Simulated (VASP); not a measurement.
# Mg2Sn (Fm-3m) in VASP: single point with r2SCAN

Aim: the single point of Mg2Sn with r2SCAN.

Everything below comes from runs of VASP 6.6.1. Logs are shortened: lines on timing, memory, paths and dates and some standing lists are left out, and cuts for length are marked.

## Step 1: The cell of the first run

The structure is cubic, space group Fm-3m (No. 225). Conventional cell: a = 6.765 Å, b = 6.765 Å, c = 6.765 Å, α = 90.00°, β = 90.00°, γ = 90.00°. Within 3.9 Å of Mg (site symmetry -43m) lie 4 Sn at 2.93 Å and 6 Mg at 3.38 Å. Within 3.9 Å of Sn (site symmetry m-3m) lie 8 Mg at 2.93 Å.

## Step 2: Single point, r2SCAN

POSCAR reads:

```
Mg2Sn
1.0
    0.0000000000      3.3825000000      3.3825000000
    3.3825000000      0.0000000000      3.3825000000
    3.3825000000      3.3825000000      0.0000000000
Mg Sn
2 1
Direct
    0.2500000000      0.2500000000      0.2500000000
    0.7500000000      0.7500000000      0.7500000000
    0.0000000000      0.0000000000      0.0000000000
```

INCAR.step1 reads:

```
ALGO = Normal ; EDIFF = 1E-5
ENCUT = 660 ; GGA = PE
GGA_COMPAT = False ; ISMEAR = 0
LASPH = True ; LCHARG = False
LREAL = False ; LWAVE = True
NBANDS = 16 ; NELM = 120
PREC = Accurate ; SIGMA = 0.02
```

INCAR.step2 reads:

```
ALGO = Normal ; EDIFF = 1E-6
ENCUT = 660 ; GGA_COMPAT = False
ISIF = 2 ; ISMEAR = 0
ISTART = 1 ; LASPH = True
LCHARG = True ; LELF = True
LMIXTAU = True ; LREAL = False
LVHAR = True ; LWAVE = False
METAGGA = R2SCAN ; NBANDS = 16
NELM = 120 ; PREC = Accurate
SIGMA = 0.02
```

KPOINTS reads:

```
k-points
0
Gamma
  6 6 6
```

Potentials or basis: VASP PAW PBE potentials, release 64 (Mg, Sn_d).

Run with:

```bash
$ cat potpaw_PBE.64/Mg/POTCAR potpaw_PBE.64/Sn_d/POTCAR > POTCAR
$ cp INCAR.step1 INCAR
$ mpirun -np 1 vasp_std > vasp.out
$ cp INCAR.step2 INCAR
$ mpirun -np 1 vasp_std > vasp.out
```

OUTCAR:

```text
EDIFF = 1E-6
   ENCUT = 660
   ISIF = 2
   ISMEAR = 0
   ISTART = 1
   LASPH = True
   LREAL = False
   METAGGA = R2SCAN
   NELM = 120
   PREC = Accurate

 ion  position               nearest neighbor table
   1  0.250  0.250  0.250-   3 2.93   3 2.93   3 2.93   3 2.93   2 3.38   2 3.38   2 3.38   2 3.38
                             2 3.38   2 3.38
   2  0.750  0.750  0.750-   3 2.93   3 2.93   3 2.93   3 2.93   1 3.38   1 3.38   1 3.38   1 3.38
                             1 3.38   1 3.38
   3  0.000  0.000  0.000-   2 2.93   2 2.93   2 2.93   1 2.93   2 2.93   1 2.93   1 2.93   1 2.93

  LATTYP: Found a face centered cubic cell.
 ALAT       =     6.7650000000

  Lattice vectors:

 A1 = (   0.0000000000,   3.3825000000,   3.3825000000)
 A2 = (   3.3825000000,   0.0000000000,   3.3825000000)
 A3 = (   3.3825000000,   3.3825000000,   0.0000000000)

Analysis of symmetry for initial positions (statically):
=====================================================================
 Subroutine PRICEL returns:
 Original cell was already a primitive cell.

 Routine SETGRP: Setting up the symmetry group for a
 face centered cubic supercell.

 Subroutine GETGRP returns: Found 48 space group operations
 (whereof 48 operations were pure point group operations)
 out of a pool of 48 trial point group operations.

The static configuration has the point symmetry O_h .

Analysis of symmetry for dynamics (positions and initial velocities):
=====================================================================
 Subroutine PRICEL returns:
 Original cell was already a primitive cell.

 Routine SETGRP: Setting up the symmetry group for a
 face centered cubic supercell.

 Subroutine GETGRP returns: Found 48 space group operations
 (whereof 48 operations were pure point group operations)
 out of a pool of 48 trial point group operations.

The dynamic configuration has the point symmetry O_h .

 Subroutine INISYM returns: Found 48 space group operations
 (whereof 48 operations are pure point group operations),
 and found     1 'primitive' translations

----------------------------------------------------------------------------------------

                                     Primitive cell

  volume of cell :      77.4004

  direct lattice vectors                    reciprocal lattice vectors
     0.000000000  3.382500000  3.382500000    -0.147819660  0.147819660  0.147819660
     3.382500000  0.000000000  3.382500000     0.147819660 -0.147819660  0.147819660
     3.382500000  3.382500000  0.000000000     0.147819660  0.147819660 -0.147819660

  length of vectors
     4.783577375  4.783577375  4.783577375     0.256031162  0.256031162  0.256031162

  position of ions in fractional coordinates (direct lattice)
     0.250000000  0.250000000  0.250000000
     0.750000000  0.750000000  0.750000000
     0.000000000  0.000000000  0.000000000

  ion indices of the primitive-cell ions
   primitive index   ion index
                 1           1
                 2           2
                 3           3

----------------------------------------------------------------------------------------

 KPOINTS: k-points

Automatic generation of k-mesh.
 Grid dimensions read from file:
 generate k-points for:    6    6    6

 Generating k-lattice:

  Cartesian coordinates                     Fractional coordinates (reciprocal lattice)
    -0.024636610  0.024636610  0.024636610     0.166666667  0.000000000  0.000000000
     0.024636610 -0.024636610  0.024636610     0.000000000  0.166666667  0.000000000
     0.024636610  0.024636610 -0.024636610     0.000000000  0.000000000  0.166666667

  Length of vectors
     0.042671860  0.042671860  0.042671860

  Shift w.r.t. Gamma in fractional coordinates (k-lattice)
     0.000000000  0.000000000  0.000000000

 Subroutine IBZKPT returns following result:
 ===========================================

 Found     16 irreducible k-points:

 Following reciprocal coordinates:
            Coordinates               Weight
  0.000000  0.000000  0.000000      1.000000
  0.166667  0.000000  0.000000      8.000000
  0.333333  0.000000  0.000000      8.000000
  0.500000  0.000000  0.000000      4.000000
  0.166667  0.166667  0.000000      6.000000
  0.333333  0.166667  0.000000     24.000000
[... 8 lines left out ...]
 -0.333333  0.333333  0.166667     24.000000
 -0.333333  0.500000  0.166667     12.000000
   k-points           NKPTS =     16   k-points in BZ     NKDIM =     16   number of bands    NBANDS=     16
   number of dos      NEDOS =    301   number of ions     NIONS =      3
   total plane-waves  NPLWV =  64000
   dimension x,y,z NGX =    40 NGY =   40 NGZ =   40
   dimension x,y,z NGXF=    80 NGYF=   80 NGZF=   80
   ions per type =               2   1
   NGX,Y,Z   is equivalent  to a cutoff of  13.90, 13.90, 13.90 a.u.
   NGXF,Y,Z  is equivalent  to a cutoff of  27.80, 27.80, 27.80 a.u.
 SYSTEM =  unknown system
   PREC   = accura    normal or accurate (medium, high low for compatibility)
   ISTART =      1    job   : 0-new  1-cont  2-samecut
   ICHARG =      0    charge: 1-file 2-atom 10-const
   ISPIN  =      1    spin polarized calculation?
   LNONCOLLINEAR =      F non collinear calculations
   LSORBIT =      F    spin-orbit coupling
   LASPH  =      T    aspherical Exc in radial PAW
   ENCUT  =  660.0 eV  48.51 Ry    6.96 a.u.  10.02 10.02 10.02*2*pi/ulx,y,z
   NELM   =    120;   NELMIN=  2; NELMDL=  0     # of ELM steps
   EDIFF  = 0.1E-05   stopping-criterion for ELM
   LREAL  =      F    real-space projection
   EDIFFG = 0.1E-04   stopping-criterion for IOM
   NSW    =      0    number of steps for IOM
   IBRION =     -1    ionic relax: 0-MD 1-quasi-New 2-CG
   NFREE  =      0    steps in history (QN), initial steepest desc. (CG)
   ISIF   =      2    stress and relaxation
   ISYM   =      2    0-nonsym 1-usesym 2-fastsym
   POTIM  = 0.5000    time-step for ionic-motion
   TEBEG  =    0.0;   TEEND  =   0.0 temperature during run
   PSTRESS=    0.0 pullay stress
   NELECT =      18.0000    total number of electrons
   NUPDOWN=      -1.0000    fix difference up-down
   EMIN   =  10.00;   EMAX   =-10.00  energy-range for DOS
   EFERMI =   0.00;   METHOD = LEGACY
   ISMEAR =     0;   SIGMA  =   0.02  broadening in eV -4-tet -1-fermi 0-gaus
   EFERMI_NEDOS =   21; number of points for ismear=-14 and -15
   IALGO  =     38    algorithm
   IMIX   =      4    mixing-type and parameters
     AMIX     =   0.40;   BMIX     =  1.00
     AMIX_MAG =   1.60;   BMIX_MAG =  1.00
  volume/ion in A,a.u.               =      25.80       174.11
  Fermi-wavevector in a.u.,A,eV,Ry     =   1.006741  1.902465 13.789885  1.013528
  Thomas-Fermi vector in A             =   2.139503
   LORBIT       =      0    0 simple, 1 ext, 2 COOP (PROOUT), +10 PAW based schemes
   METAGGA = R2SCAN    functional components
   LHFCALC =     F    Hartree Fock is set to
   AEXX    =    0.0000 exact exchange contribution
   IVDW    =     0    specifies the selected vdW correction
   LEPSILON=     F    determine dielectric tensor
   LRPA    =     F    only Hartree local field effects (RPA)
 non-spin polarized calculation
 Gauss-broadening in eV      SIGMA  =   0.02
  energy-cutoff  :      660.00
  volume of cell :       77.40
 maximum number of plane-waves:      2998
   NGX = 21   NGY = 21   NGZ = 21

 number of electron      18.0000003 magnetization

 Free energy of the ion-electron system (eV)
  ---------------------------------------------------
  ext. energy  EPLUGINS =         0.00000000
  ---------------------------------------------------
  free energy    TOTEN  =       -33.80870250 eV

  energy without entropy =      -33.80870250  energy(sigma->0) =      -33.80870250

 E-fermi :   4.2668     XC(G=0):  -9.2854

 val. band max:        4.1823739119   @ k =   0.0000   0.0000   0.0000
 cond. band min:       4.3494540824   @ k =   0.5000   0.5000   0.0000
 fundamental gap:      0.1670801704
 Fermi energy:         4.2668237464

 k-point     1 :       0.0000    0.0000    0.0000
  band No.  band energies     occupation
      1     -17.2621      2.00000
      2     -17.2621      2.00000
      3     -17.2621      2.00000
      4     -17.2150      2.00000
      5     -17.2150      2.00000
      6      -5.2968      2.00000
[... 8 lines left out ...]
     15       9.9406      0.00000
     16       9.9406      0.00000

 k-point     2 :       0.1667    0.0000    0.0000
  band No.  band energies     occupation
      1     -17.2619      2.00000
      2     -17.2611      2.00000
      3     -17.2611      2.00000
      4     -17.2149      2.00000
      5     -17.2149      2.00000
      6      -5.0617      2.00000
[... 8 lines left out ...]
     15       8.9632      0.00000
     16       9.7948      0.00000

 k-point     3 :       0.3333    0.0000    0.0000
  band No.  band energies     occupation
      1     -17.2613      2.00000
      2     -17.2592      2.00000
      3     -17.2592      2.00000
      4     -17.2145      2.00000
      5     -17.2145      2.00000
      6      -4.4402      2.00000
[... 8 lines left out ...]
     15       9.8296      0.00000
     16      10.4865      0.00000

 k-point     4 :       0.5000    0.0000    0.0000
  band No.  band energies     occupation
      1     -17.2611      2.00000
      2     -17.2582      2.00000
      3     -17.2582      2.00000
      4     -17.2142      2.00000
      5     -17.2142      2.00000
      6      -3.9633      2.00000
[... 8 lines left out ...]
     15      11.6775      0.00000
     16      12.4811      0.00000
[... 172 lines left out ...]
 k-point    14 :       0.5000    0.3333    0.1667
  band No.  band energies     occupation
      1     -17.2623      2.00000
      2     -17.2579      2.00000
      3     -17.2562      2.00000
      4     -17.2159      2.00000
      5     -17.2130      2.00000
      6      -3.9419      2.00000
[... 8 lines left out ...]
     15      11.5662      0.00000
     16      12.4607      0.00000

 k-point    15 :      -0.3333    0.3333    0.1667
  band No.  band energies     occupation
      1     -17.2601      2.00000
      2     -17.2595      2.00000
      3     -17.2552      2.00000
      4     -17.2155      2.00000
      5     -17.2132      2.00000
      6      -3.5646      2.00000
[... 8 lines left out ...]
     15      12.1118      0.00000
     16      12.6861      0.00000

 k-point    16 :      -0.3333    0.5000    0.1667
  band No.  band energies     occupation
      1     -17.2629      2.00000
      2     -17.2570      2.00000
      3     -17.2540      2.00000
      4     -17.2165      2.00000
      5     -17.2123      2.00000
      6      -3.3979      2.00000
[... 8 lines left out ...]
     15      12.7750      0.00000
     16      13.0690      0.00000

------------------------ aborting loop because EDIFF is reached ----------------------------------------

  FORCE on cell =-STRESS in cart. coord.  units (eV):
  Direction    XX          YY          ZZ          XY          YZ          ZX
  --------------------------------------------------------------------------------------
  -------------------------------------------------------------------------------------
  Total       -0.1454568     -0.1454568     -0.1454568      0.0000000      0.0000000     -0.0000000
  in kB       -3.0109344     -3.0109344     -3.0109344      0.0000000      0.0000000     -0.0000000
  external PRESSURE =      -3.0109344 kB  Pullay stress =       0.0000000 kB

 VOLUME and BASIS-vectors are now :
 -----------------------------------------------------------------------------
  energy-cutoff  :      660.00
  volume of cell :       77.40
      direct lattice vectors                 reciprocal lattice vectors
     0.000000000  3.382500000  3.382500000    -0.147819660  0.147819660  0.147819660
     3.382500000  0.000000000  3.382500000     0.147819660 -0.147819660  0.147819660
     3.382500000  3.382500000  0.000000000     0.147819660  0.147819660 -0.147819660

 POSITION                                       TOTAL-FORCE (eV/Angst)
 -----------------------------------------------------------------------------------
      1.69125      1.69125      1.69125         0.000000      0.000000      0.000000
      5.07375      5.07375      5.07375        -0.000000     -0.000000     -0.000000
      0.00000      0.00000      0.00000         0.000000     -0.000000      0.000000
 -----------------------------------------------------------------------------------
    total drift:                               -0.000000      0.000000     -0.000000

  FREE ENERGIE OF THE ION-ELECTRON SYSTEM (eV)
  ---------------------------------------------------
  free  energy   TOTEN  =       -33.8087024969 eV

  energy  without entropy=      -33.8087024969  energy(sigma->0) =      -33.80870250
```

It took 2.2 min on 1 thread of AMD EPYC 7R43 (Zen 3), shared host; peak memory 0.23 GiB.

What came out:

```yaml
Free_energy: -33.8087 eV
Pressure: -0.3 GPa
```

Caveat: the PAW data sets were made with another functional, which shifts forces and pressure a little; spin-orbit coupling is left out, which moves the levels of the heavy elements.
